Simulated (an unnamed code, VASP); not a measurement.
## ZrO2 in two plane-wave programs

Wanted: the spread between two codes on one cell, functional and k mesh. The cell is taken from a series of runs on this material, whose earlier steps may have relaxed, scaled, displaced or heated it; both programs get it as it stands.

Method: plane waves, with VASP 6.6.1 beside it; PBE with D4, in the unnamed code.

**1. The starting structure**

The structure is monoclinic, space group P2_1/c (No. 14). Conventional cell: a = 5.148 Å, b = 5.210 Å, c = 5.316 Å, α = 90.00°, β = 99.21°, γ = 90.00°. Nearest to Zr lie 7 O at 2.04 to 2.26 Å. Nearest to O lie 3 Zr at 2.04 to 2.18 Å. O has 4 Zr at 2.14 to 2.26 Å nearest. Farther neighbours and most contacts between anions are not listed.

Structure file:

```cif
data_structure
_symmetry_space_group_name_H-M 'P 1'
_symmetry_Int_Tables_number 1
_cell_length_a 5.1477
_cell_length_b 5.2096
_cell_length_c 5.3164
_cell_angle_alpha 90.000
_cell_angle_beta 99.215
_cell_angle_gamma 90.000
_cell_volume 140.73
loop_
_atom_site_label
_atom_site_type_symbol
_atom_site_fract_x
_atom_site_fract_y
_atom_site_fract_z
_atom_site_occupancy
Zr1 Zr 0.27530 0.03990 0.20910 1
Zr2 Zr 0.72470 0.53990 0.29090 1
Zr3 Zr 0.72470 0.96010 0.79090 1
Zr4 Zr 0.27530 0.46010 0.70910 1
O5 O 0.06800 0.32900 0.34200 1
O6 O 0.93200 0.82900 0.15800 1
O7 O 0.93200 0.67100 0.65800 1
O8 O 0.06800 0.17100 0.84200 1
O9 O 0.44900 0.75990 0.47800 1
O10 O 0.55100 0.25990 0.02200 1
O11 O 0.55100 0.24010 0.52200 1
O12 O 0.44900 0.74010 0.97800 1
```

**2. VASP: relaxation of cell and atoms, PBE with D4**

The relaxed volume is the usual yardstick between codes: in a stiff, nearly cubic crystal its relative difference is about their pressure difference at one cell divided by the bulk modulus.

Lines of VASP's logs that name or quote its potential files are left out.

The input, INCAR:

```
SYSTEM = ZrO2
PREC = Accurate
ENCUT = 600
EDIFF = 1E-07
NELM = 120
ISMEAR = -1
SIGMA = 0.05
LREAL = .FALSE.
ALGO = Normal
GGA = PE
IVDW = 13
NBANDS = 60
LASPH = .TRUE.
LORBIT = 11
LWAVE = .FALSE.
LCHARG = .FALSE.
ISIF = 3
IBRION = 2
NSW = 80
EDIFFG = -0.005
GGA_COMPAT = .FALSE.
NELMIN = 4
EFERMI = MIDGAP
KPAR = 2
```

The input, POSCAR:

```
ZrO2
1.0
    5.1477000000      0.0000000000      0.0000000000
    0.0000000000      5.2096000000      0.0000000000
   -0.8513660000      0.0000000000      5.2477890000
Zr O
4 8
Direct
    0.2752999752      0.0398999923      0.2091000610
    0.7247000405      0.5398999923      0.2909000343
    0.7247000248      0.9601000077      0.7908999390
    0.2752999595      0.4601000077      0.7090999657
    0.0679999220      0.3289999232      0.3420000309
    0.9320000938      0.8289999232      0.1580000644
    0.9319998838      0.6710000768      0.6579999691
    0.0679999062      0.1710000768      0.8419999356
    0.4489999271      0.7598999923      0.4779999729
    0.5510000571      0.2598999923      0.0219999318
    0.5510000729      0.2401000077      0.5220000271
    0.4489999114      0.7401000077      0.9779998777
```

The input, KPOINTS:

```
Automatic mesh
0
Gamma
5 5 5
0 0 0
```

The projector-augmented-wave data sets are Zr_sv and O (PBE family, release 64).

Command:

```
mpirun -np 2 vasp_std
```

Numbers of over 12 decimals in the logs are rounded to 6 here.

Log:

```text
[banner, memory and clock lines left out]
running    2 mpi-ranks, on    1 nodes
 distrk:  each k-point on    1 cores,    2 groups
 distr:  one band on    1 cores,    1 groups

 POSCAR found type information on POSCAR ZrO
 POSCAR found :  2 types and      12 ions
 LDA part: xc-table for (Slater+PW92), standard interpolation
 POSCAR, INCAR and KPOINTS ok, starting setup
 FFT: planning ... GRIDC
 FFT: planning ... GRID_SOFT
 FFT: planning ... GRID
 WAVECAR not read
 entering main loop
       N       E                     dE             d eps       ncg     rms          rms(c)
DAV:   1     0.102763049356E+04    0.10276E+04   -0.58300E+04  4680   0.182E+03
DAV:   2    -0.484478226521E+02   -0.10761E+04   -0.10340E+04  5620   0.488E+02
DAV:   3    -0.132800972684E+03   -0.84353E+02   -0.83862E+02  6240   0.131E+02
DAV:   4    -0.138580225684E+03   -0.57793E+01   -0.57735E+01  7584   0.273E+01
DAV:   5    -0.138853135187E+03   -0.27291E+00   -0.27288E+00  6152   0.445E+00    0.527E+01
DAV:   6    -0.114917062555E+03    0.23936E+02   -0.12442E+02  6040   0.505E+01    0.219E+01
DAV:   7    -0.115084033904E+03   -0.16697E+00   -0.88485E+00  6480   0.120E+01    0.131E+01
DAV:   8    -0.115064890922E+03    0.19143E-01   -0.93693E-01  5672   0.488E+00    0.129E+00
DAV:   9    -0.115053086410E+03    0.11805E-01   -0.20408E-01  5872   0.175E+00    0.829E-01
DAV:  10    -0.115055372858E+03   -0.22864E-02   -0.31569E-02  5700   0.984E-01    0.412E-01
DAV:  11    -0.115056097177E+03   -0.72432E-03   -0.32040E-03  5992   0.292E-01    0.640E-02
DAV:  12    -0.115056157028E+03   -0.59851E-04   -0.62850E-04  5372   0.114E-01    0.766E-02
DAV:  13    -0.115056145163E+03    0.11865E-04   -0.30165E-04  5376   0.832E-02    0.318E-02
DAV:  14    -0.115056143656E+03    0.15065E-05   -0.32985E-05  5856   0.298E-02    0.781E-03
DAV:  15    -0.115056145035E+03   -0.13791E-05   -0.25363E-06  5968   0.766E-03    0.236E-03
DAV:  16    -0.115056145120E+03   -0.84810E-07   -0.42317E-07  4424   0.316E-03
   1 F= -.11745271E+03 E0= -.11745271E+03  d E =-.117453E+03
[... from here on, the cycles between the ionic steps are left out ...]
   2 F= -.11746196E+03 E0= -.11746196E+03  d E =-.925287E-02
   3 F= -.11747040E+03 E0= -.11747040E+03  d E =-.176911E-01
  17 F= -.11748095E+03 E0= -.11748095E+03  d E =-.256208E-04
  18 F= -.11748096E+03 E0= -.11748096E+03  d E =-.125506E-04
  19 F= -.11748097E+03 E0= -.11748097E+03  d E =-.176252E-04
  20 F= -.11748098E+03 E0= -.11748098E+03  d E =-.865091E-05
  21 F= -.11748100E+03 E0= -.11748100E+03  d E =-.301905E-04
  22 F= -.11748102E+03 E0= -.11748102E+03  d E =-.558849E-04
  23 F= -.11748103E+03 E0= -.11748103E+03  d E =-.591823E-04
  24 F= -.11748104E+03 E0= -.11748104E+03  d E =-.160707E-04
  25 F= -.11748107E+03 E0= -.11748107E+03  d E =-.463568E-04
  26 F= -.11748106E+03 E0= -.11748106E+03  d E =-.315666E-04
 curvature:   3.36 expect dE= 0.288E-03 dE for cont linesearch  0.336E-05
 ZBRENT: bracketing found
 ZBRENT: interpolating
 opt :   2.2865  next Energy=  -117.481082 (dE=-0.561E-04)
 bond charge predicted
       N       E                     dE             d eps       ncg     rms          rms(c)
DAV:   1    -0.115106580094E+03    0.20334E-03   -0.20187E-01  4680   0.188E+00    0.518E-02
DAV:   2    -0.115106831849E+03   -0.25175E-03   -0.28745E-03  5388   0.221E-01    0.340E-02
DAV:   3    -0.115106817061E+03    0.14788E-04   -0.11059E-04  7100   0.362E-02    0.178E-02
DAV:   4    -0.115106810194E+03    0.68670E-05   -0.30174E-05  5424   0.288E-02    0.546E-03
DAV:   5    -0.115106810362E+03   -0.16772E-06   -0.51900E-06  5376   0.983E-03    0.365E-03
DAV:   6    -0.115106810265E+03    0.96894E-07   -0.38974E-07  4664   0.263E-03
  27 F= -.11748108E+03 E0= -.11748108E+03  d E =-.523564E-04
 curvature:  -9.76 expect dE=-0.309E-03 dE for cont linesearch -0.829E-06
 trial: gam= 0.70408 g(F)=  0.849E-05 g(S)=  0.231E-04 ort =-0.723E-05 (trialstep = 0.728E+00)
 search vector abs. value=  0.326E-03
 reached required accuracy - stopping structural energy minimisation
```

Parts of OUTCAR (step 2):

```text
ion  position               nearest neighbor table
   1  0.275  0.040  0.209-   5 2.04   6 2.06   9 2.14   8 2.18  10 2.18  12 2.26  11 2.26   3 3.34
                             4 3.44   4 3.44   2 3.46   2 3.46   3 3.48   3 3.58
   2  0.725  0.540  0.291-   6 2.04   5 2.06  10 2.14   7 2.18   9 2.18  11 2.26  12 2.26   4 3.34
                             3 3.44   3 3.44   1 3.46   1 3.46   4 3.48   4 3.58
   3  0.725  0.960  0.791-   7 2.04   8 2.06  11 2.14   6 2.18  12 2.18  10 2.26   9 2.26   1 3.34
                             2 3.44   2 3.44   4 3.46   4 3.46   1 3.48   1 3.58
   4  0.275  0.460  0.709-   8 2.04   7 2.06  12 2.14   5 2.18  11 2.18   9 2.26  10 2.26   2 3.34
                             1 3.44   1 3.44   3 3.46   3 3.46   2 3.48   2 3.58
   5  0.068  0.329  0.342-   1 2.04   2 2.06   4 2.18
   6  0.932  0.829  0.158-   2 2.04   1 2.06   3 2.18
   7  0.932  0.671  0.658-   3 2.04   4 2.06   2 2.18
   8  0.068  0.171  0.842-   4 2.04   3 2.06   1 2.18
   9  0.449  0.760  0.478-   1 2.14   2 2.18   4 2.26   3 2.26
  10  0.551  0.260  0.022-   2 2.14   1 2.18   3 2.26   4 2.26
  11  0.551  0.240  0.522-   3 2.14   4 2.18   2 2.26   1 2.26
  12  0.449  0.740  0.978-   4 2.14   3 2.18   1 2.26   2 2.26

  LATTYP: Found a simple monoclinic cell.
 ALAT       =     5.1477000000
 B/A-ratio  =     1.0120247878
 C/A-ratio  =     1.0327719997
 COS(beta)  =    -0.1601395554

 Subroutine GETGRP returns: Found  4 space group operations
 (whereof  2 operations were pure point group operations)

The static configuration has the point symmetry S_2 .
 The point group associated with its full space group is C_2h.

 Found     39 irreducible k-points:

   k-points           NKPTS =     39   k-points in BZ     NKDIM =     39   number of bands    NBANDS=     60

   dimension x,y,z NGX =    42 NGY =   42 NGZ =   42
   dimension x,y,z NGXF=    84 NGYF=   84 NGZF=   84

   ENCUT  =  600.0 eV  44.10 Ry    6.64 a.u.  10.28 10.40 10.62*2*pi/ulx,y,z

   NELECT =      96.0000    total number of electrons

 k-points in reciprocal lattice and weights: Automatic mesh
   0.00000000  0.00000000  0.00000000       0.008
   0.20000000  0.00000000  0.00000000       0.016
   0.40000000  0.00000000  0.00000000       0.016
   0.00000000  0.20000000  0.00000000       0.016
   0.20000000  0.20000000  0.00000000       0.032
   0.40000000  0.20000000  0.00000000       0.032
   0.00000000  0.40000000  0.00000000       0.016
   0.20000000  0.40000000  0.00000000       0.032
   0.40000000  0.40000000  0.00000000       0.032
[...]
-0.40000000  0.40000000  0.40000000       0.032
  -0.20000000  0.40000000  0.40000000       0.032

 average (electrostatic) potential at core
       1 -76.6644       2 -76.6644       3 -76.6644       4 -76.6644       5 -67.5336
       6 -67.5336       7 -67.5336       8 -67.5336       9 -67.8885      10 -67.8885
      11 -67.8885      12 -67.8885

 E-fermi :   7.6438

 k-point     1 :       0.0000    0.0000    0.0000
  band No.  band energies     occupation
    ...
     44       4.9961      2.00000
     45       5.1909      2.00000
     46       5.3075      2.00000
     47       5.6203      2.00000
     48       5.8090      2.00000
     49       9.8190      0.00000
     50      10.1759      0.00000
     51      10.4793      0.00000
     52      10.7463      0.00000
     53      10.7827      0.00000
    ...

 k-point     2 :       0.2000    0.0000    0.0000
  band No.  band energies     occupation
    ...
     44       5.0096      2.00000
     45       5.1499      2.00000
     46       5.3019      2.00000
     47       5.3066      2.00000
     48       5.7844      2.00000
     49       9.9275      0.00000
     50       9.9864      0.00000
     51      10.3042      0.00000
     52      10.6431      0.00000
     53      11.0499      0.00000
    ...

 k-point     3 :       0.4000    0.0000    0.0000
  band No.  band energies     occupation
    ...
     44       4.9658      2.00000
     45       5.1268      2.00000
     46       5.2313      2.00000
     47       5.3985      2.00000
     48       5.7409      2.00000
     49       9.5022      0.00000
     50      10.3431      0.00000
     51      10.3910      0.00000
     52      10.5208      0.00000
     53      11.0353      0.00000
    ...

  DFT-D4 for vdW energy calculation

  Edisp (eV):   -2.37427

  Total       0.00393    -0.04079    -0.04169     0.00000     0.00000    -0.03417
  in kB       0.04439    -0.46109    -0.47126     0.00000     0.00000    -0.38633
  external pressure =       -0.30 kB  Pullay stress =        0.00 kB

  energy-cutoff  :      600.00
  volume of cell :      141.73
      direct lattice vectors                 reciprocal lattice vectors
     5.151901515  0.000000000 -0.009162668     0.194159644  0.000000000  0.031799148
     0.000000000  5.231877476  0.000000000     0.000000000  0.191135975  0.000000000
    -0.861407518  0.000000000  5.259593070     0.000338243  0.000000000  0.190184174

 POSITION                                       TOTAL-FORCE (eV/Angst)
 -----------------------------------------------------------------------------------
      1.24328      0.22287      1.10170         0.001949     -0.001441     -0.000848
      3.47791      2.83881      1.51894        -0.001949     -0.001441      0.000848
      3.04721      5.00901      4.14873        -0.001949      0.001441      0.000848
      0.81258      2.39307      3.73149         0.001949      0.001441     -0.000848
      0.06156      1.74951      1.80240         0.004449     -0.001606      0.001095
      4.65964      4.36545      0.81824        -0.004449     -0.001606     -0.001095
      4.22893      3.48237      3.44803        -0.004449      0.001606     -0.001095
     -0.36914      0.86643      4.43219         0.004449      0.001606      0.001095
      1.90119      3.96392      2.51087        -0.003460     -0.000923      0.001010
      2.82001      1.34798      0.10976         0.003460     -0.000923     -0.001010
      2.38930      1.26796      2.73956         0.003460      0.000923     -0.001010
      1.47049      3.88390      5.14067        -0.003460      0.000923      0.001010
 -----------------------------------------------------------------------------------
    total drift:                                0.000662     -0.002557      0.005060

  FREE ENERGIE OF THE ION-ELECTRON SYSTEM (eV)
  ---------------------------------------------------
  free  energy   TOTEN  =      -117.4810782486 eV

  energy  without entropy=     -117.4810782486  energy(sigma->0) =     -117.48107825

 reached required accuracy - stopping structural energy minimisation

 total charge
# of ion       s       p       d       tot
------------------------------------------
    1        2.180   6.060   1.391   9.631
    2        2.180   6.060   1.391   9.631
    3        2.180   6.060   1.391   9.631
    4        2.180   6.060   1.391   9.631
    5        1.563   3.532   0.000   5.095
    6        1.563   3.532   0.000   5.095
    7        1.563   3.532   0.000   5.095
    8        1.563   3.532   0.000   5.095
    9        1.557   3.527   0.000   5.084
   10        1.557   3.527   0.000   5.084
   11        1.557   3.527   0.000   5.084
   12        1.557   3.527   0.000   5.084
--------------------------------------------------
tot         21.203  52.474   5.565  79.242

[... 3 further parts left out ...]
```

CONTCAR:

```
ZrO2
   1.00000000000000
     5.1519015146490492    0.0000000000000000   -0.0091626682538374
     0.0000000000000000    5.2318774761923805    0.0000000000000000
    -0.8614075176667878    0.0000000000000000    5.2595930697046374
  Zr              O
     4     8
Direct
     0.2764286262942267    0.0425980829051053    0.2099456273010772
     0.7235713894057694    0.5425980829051053    0.2900544679989252
     0.7235713737057734    0.9574019170948947    0.7900543726989229
     0.2764286105942307    0.4574019170948947    0.7099455320010746
     0.0692672999702235    0.3343944384887303    0.3428083657806787
     0.9307327158297743    0.8343944384887303    0.1571917295193238
     0.9307325058297783    0.6656055615112697    0.6571916342193213
     0.0692672841702258    0.1656055615112696    0.8428082704806762
     0.4489780264778999    0.7576469987312151    0.4781710884106172
     0.5510219577220955    0.2576469987312150    0.0218288162893874
     0.5510219735221004    0.2423530012687850    0.5218289115893828
     0.4489780107779039    0.7423530012687849    0.9781709932106164
```

(Continued in part 2 of 2.)

[Lines on the potential files, build, host, timing and source positions are cut from VASP's logs without a mark.]

[Logs are printed without paths, hosts, clocks, repeated set-up lines and the standing remarks that a program may print on its own settings, such as how far it seeks lower states.]

[Hosts, paths, dates, database ids (printed as entryN), source tags and the programs' standing remarks are cut or masked in the printed files.]

[VASP runs that did not converge can be left out without a line of their own.]
